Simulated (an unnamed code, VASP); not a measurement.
## Cross-check of ZrO2 (Cubic zirconia) between VASP and the unnamed code

Wanted: the spread between two codes on one cell, functional and k mesh. The cell is taken from a series of runs on this material, whose earlier steps may have relaxed, scaled, displaced or heated it; both programs get it as it stands.

Program: the unnamed code. Level of theory: plane waves, with VASP 6.6.1 beside it; PBE. Results are calculated unless marked as measured.

## 1. Set-up

The structure is cubic, space group Fm-3m (No. 225). The conventional cell has a = 4.939 Å, b = 4.939 Å, c = 4.939 Å, α = 90.00°, β = 90.00°, γ = 90.00°. Nearest to O lie 4 Zr at 2.14 Å. Nearest to Zr lie 8 O at 2.14 Å. Farther neighbours and most contacts between anions are not listed.

## 2. The unnamed code: zone-centre phonons, PBE, pair 1

The unnamed code runs on its PAW soft_1 files.

Second derivatives magnify differences that forces hide, and they need a tight electronic threshold.

The input, input.yaml:

```yaml
crystal:
  lattice:
    - [0.0, 2.4696655342, 2.4696655342]
    - [2.4696655342, 0.0, 2.4696655342]
    - [2.4696655342, 2.4696655342, 0.0]
  atoms:
    - { symbol: O, position: [0.25, 0.25, 0.25] }
    - { symbol: O, position: [0.75, 0.75, 0.75] }
    - { symbol: Zr, position: [0.0, 0.0, 0.0] }
kpoints:
  mp_grid: { grid: [8, 8, 8] }
hamiltonian:
  xc: pbe
  pseudopotentials: { kind: paw, paw: { folder: soft_1 } }
scf:
  occupations: { method: fixed }
output:
  eigenvalues: true
phonons:
  method: dfpt
  dielectric: true
  rigid_motions: translations
```

Launch:

```console
$ dft run input.yaml --threads 4 --pin off --max-ram 10240MiB --backend cpu --events-out ev --progress --plain --runs-dir out
```

Numbers of over 12 decimals in the logs are rounded to 6 here.

The program printed:

```text
Engine: dft, x86_64-unknown-linux-gnu
Pseudopotentials: kind: paw
Pseudopotential: O, paw, valence charge 6, recommended cutoff 420 eV (normal), soft_1/O.paw
Pseudopotential: Zr, paw, valence charge 12, recommended cutoff 420 eV (normal), soft_1/Zr.paw
Functional definition: PBE
  parameter kappa = 0.804
  parameter beta = 0.066725
  exchange = pbe_x(kappa = kappa, mu = beta*pi^2/3)
  correlation = pbe_c(beta = beta)
Crystal: 3 atoms, lattice volume = 30.126 Å³
Basis set: ecut = 420 eV, 609 PW (Γ), exchange–correlation on 48×48×48 points (8 copies of the dense FFT grid, shifted against one another)
Bands: 16, of which v1, the nominal top of the filled ones, is band 12 counted from 1 (11 counted from 0)
Symmetry: 48 space group operations
k-points: 95 of 512 (irreducible under 4 space group operations, time reversal used)
Non-local potential: O, projectors of the file, l = 0: 2, l = 1: 2, l = 2: 1
Non-local potential: Zr, projectors of the file, l = 0: 3, l = 1: 2, l = 2: 2, l = 3: 1
PAW form: soft (Blöchl's): semilocal exchange-correlation on the pseudo side does not see the compensation charge
PAW one-centre angular grid: O, 110 points (default); XC on 64 Gauss nodes
PAW one-centre angular grid: Zr, 590 points (default); XC on 64 Gauss nodes
Initial density: superposition of atomic densities (chi_scale 0.1, normalization cell, long waves kept (reshape's long-wave potential 0.00 eV rms))
Initial wavefunctions: pseudopotential atomic-orbital guess
Functional: x = pbe(κ = 0.804, μ = 0.219515), c = pbe(β = 0.066725)
SCF iter   1: F=—  HF=-5323.762221 eV  |F-HF|=—  |Δ(HF+E_count)|=         —  Δρ=7.15e-2  dr2=1.49e0  ethr=3.10e-3  ⟨swp⟩=4.0  Hψ=6699  notcnv=0  defer=187
preconditioner: auto → none  [insulator: Δε(μ)=4.206 eV  Ē_g=18.186 eV  n_scr=14 (ndim 8)  ℏωp=31.7 eV  f_vac=0.000  ε∞_Penn≈4.0]
SCF iter   2: F=—  HF=-5323.596252 eV  |F-HF|=—  |Δ(HF+E_count)|=   1.66e-1  Δρ=4.80e-2  dr2=3.96e-1  ethr=3.10e-3  ⟨swp⟩=2.0  Hψ=3211  notcnv=0  defer=190
SCF iter   3: F=—  HF=-5323.551998 eV  |F-HF|=—  |Δ(HF+E_count)|=   4.43e-2  Δρ=1.72e-2  dr2=9.14e-2  ethr=1.65e-3  ⟨swp⟩=2.0  Hψ=2357  notcnv=0  defer=190
SCF iter   4: F=—  HF=-5323.556167 eV  |F-HF|=—  |Δ(HF+E_count)|=   4.17e-3  Δρ=7.85e-3  dr2=1.82e-2  ethr=3.81e-4  ⟨swp⟩=2.0  Hψ=1987  notcnv=0  defer=188
SCF iter   5: F=—  HF=-5323.558234 eV  |F-HF|=—  |Δ(HF+E_count)|=   2.07e-3  Δρ=1.73e-3  dr2=8.72e-4  ethr=7.60e-5  ⟨swp⟩=2.4  Hψ=2268  notcnv=0  defer=188
SCF iter   6: F=—  HF=-5323.558483 eV  |F-HF|=—  |Δ(HF+E_count)|=   2.49e-4  Δρ=1.66e-4  dr2=7.89e-6  ethr=3.63e-6  ⟨swp⟩=2.0  Hψ=2394  notcnv=0  defer=186
SCF iter   7: F=—  HF=-5323.558489 eV  |F-HF|=—  |Δ(HF+E_count)|=   5.36e-6  Δρ=1.07e-5  dr2=2.22e-8  ethr=3.29e-8  ⟨swp⟩=2.3  Hψ=2602  notcnv=0
SCF iter   8: F=—  HF=-5323.558489 eV  |F-HF|=—  |Δ(HF+E_count)|=   6.95e-7  Δρ=1.47e-6  dr2=3.73e-10  ethr=9.23e-11  ⟨swp⟩=2.4  Hψ=2587  notcnv=0  defer=1
SCF iter   9: F=-5323.558489 eV  HF=-5323.558489 eV  |F-HF|=3.64e-12  |Δ(HF+E_count)|=  3.64e-12  Δρ=1.62e-7  dr2=5.29e-12  ethr=1.00e-12  ⟨swp⟩=7.5  Hψ=8558  notcnv=0
SCF 1 converged in 9 iterations: F = -5323.558489 eV  dr2 = 5.29e-12
  greatest PAW one-centre occupation: 0.998 electrons in one spin orbital (limit 2), on the Zr atom at site 2 (counted from 0), in its partial waves of l = 0
DFPT response loops at Γ: preconditioner auto → none (the input reference at scf.mixing.eps_inf says where Resta's filter doesn't serve); β = 0.50; Broyden in place of MSR1
SCF converged after 9 iterations
Free energy (F): -5323.558489 eV
Harris-Foulkes:  -5323.558489 eV  (|F-HF|=3.64e-12)
Internal energy: -5323.558489 eV  (E = F + TS)
E sigma→0 (E₀):  -5323.558489 eV
Fermi energy:    13.623758 eV
--- Per-component energies (eV) ---
  E_band       = -26.145270
  E_kinetic    = 664.783615
  E_local      = -1042.511130  (includes V_loc(G=0)·N_el)
  E_nonlocal   = 177.166372
  E_hartree    = 363.938837
  E_xc         = -302.504640
  E_vxc        = -371.717537  (∫ρ·V_xc dr)
  E_paw        = -3289.852827  (= ΣΔE_a)
  E_vpaw       = -181.745753  (= ΣTr[D̂ρ^β])
  E_aug_tail   = 0.001526  (compensation charges beyond the density's cutoff)
  E_ewald      = -1894.580243
  E_smearing   = -0.000000  (= −TS)
  E_closure    = 0.000000  (closes the sum)
  Σ components = -5323.558489   (vs F -5323.558489, Δ=0.00e0)
--- Band table (eV; the first three rows and the last of 95) ---
  k-point 0: bands = [... 8 lower, 7.8465, 13.0580, 13.0580, 13.0580, 17.2291, 17.2291, 20.8781, 24.1255]
  k-point 1: bands = [... 8 lower, 8.3425, 12.6870, 12.7463, 12.7463, 17.5701, 17.5701, 21.3311, 23.5161]
  k-point 2: bands = [... 8 lower, 9.4862, 11.9410, 12.2203, 12.2203, 18.0581, 18.0581, 21.0907, 23.3461]
  k-point 94: bands = [... 8 lower, 11.0992, 11.0992, 12.1246, 13.3934, 18.4795, 18.6733, 20.7288, 20.7288]
--- Phonons (Γ-DFPT): 2 representative perturbations + reference, on 95 of 512 k-points (Σ response iterations 6) ---
  k mesh reduced under 4 symmetry operations, with k and −k counted as one. Each operation leaves every solved perturbation unchanged. A smaller set is not considered because the run solves the response to a homogeneous field
  ASR residual: 1.018e-4 → 0.000e0 eV/Å²; symmetrization residual: 7.305e-7 eV/Å²
  ASR residual per site (eV/Å²): 1.02e-4 1.02e-4 2.08e-5
  Γ frequencies (cm⁻¹): 0.00 0.00 0.00 330.94 330.94 330.94 640.07 640.07 640.07
  ε∞ (high-frequency dielectric tensor):
        5.701707     0.000000    -0.000000
        0.000000     5.701707     0.000000
        0.000000     0.000000     5.701707
  ε⁰ (static dielectric tensor: ions relaxed, cell fixed):
       26.713465    -0.000000     0.000000
       -0.000000    26.713465    -0.000000
        0.000000    -0.000000    26.713465
  ε⁰ − ε∞ (ionic part):
       21.011757    -0.000000     0.000000
       -0.000000    21.011757    -0.000000
        0.000000    -0.000000    21.011757
  softest optical mode at Γ: 330.94 cm⁻¹; the repairs (sum rule, projections) moved no ω² at Γ by more than (1.36 cm⁻¹)²
  Born effective charges Z* (e; rows j = field, columns β = displacement):
    site 0:
        -2.88860   -0.00000   -0.00000
        -0.00000   -2.88860    0.00000
        -0.00000   -0.00000   -2.88860
    site 1:
        -2.88860    0.00000   -0.00000
        -0.00000   -2.88860   -0.00000
         0.00000   -0.00000   -2.88860
    site 2:
         5.77720   -0.00000    0.00000
         0.00000    5.77720   -0.00000
        -0.00000    0.00000    5.77720
  Z* charge neutrality: 2.407e-5 e pre-enforcement
  k-mesh period / interband length: 27.9 Å / 1.35 Å = 20.67 at k = (0.0000, 0.0000, 0.0000), direct gap 4.171 eV — 14 or more, which is no proof of convergence
  optical modes at Γ without the LO–TO term, one row a degenerate level:
      ω (cm⁻¹)  modes    IR ((D/Å)²/amu)
        330.94      3            97.5164
        640.07      3             0.0000
  optical modes at Γ + LO–TO along q̂ = [1.0000, 0.0000, 0.0000]:
      ω (cm⁻¹)  modes    IR ((D/Å)²/amu)
        330.94      2            65.0109
        640.07      3             0.0000
        716.34      1            32.5055
  optical modes at Γ + LO–TO along q̂ = [0.0000, 1.0000, 0.0000]:
      ω (cm⁻¹)  modes    IR ((D/Å)²/amu)
        330.94      2            65.0109
        640.07      3             0.0000
        716.34      1            32.5055
  optical modes at Γ + LO–TO along q̂ = [0.0000, 0.0000, 1.0000]:
      ω (cm⁻¹)  modes    IR ((D/Å)²/amu)
        330.94      2            65.0109
        640.07      3             0.0000
        716.34      1            32.5055
```

Run time: 3.9 s. Hardware: 4 threads of Intel Xeon Platinum 8581C at 2.30GHz (Emerald Rapids), shared host; peak memory 0.51 GiB.

In the SCF lines HF is the Harris–Foulkes energy and dr2 the Hartree energy of the density residual, in eV; the loop may stop once dr2 is under the threshold and the program's other checks hold. Hψ counts applications of the Hamiltonian.

(Continued in part 2 of 3.)

[Lines on the potential files, build, host, timing and source positions are cut from VASP's logs without a mark.]

[Logs are printed without paths, hosts, clocks, repeated set-up lines and the standing remarks that a program may print on its own settings, such as how far it seeks lower states.]

[Hosts, paths, dates, database ids (printed as entryN), source tags and the programs' standing remarks are cut or masked in the printed files.]

[VASP runs that did not converge can be left out without a line of their own.]
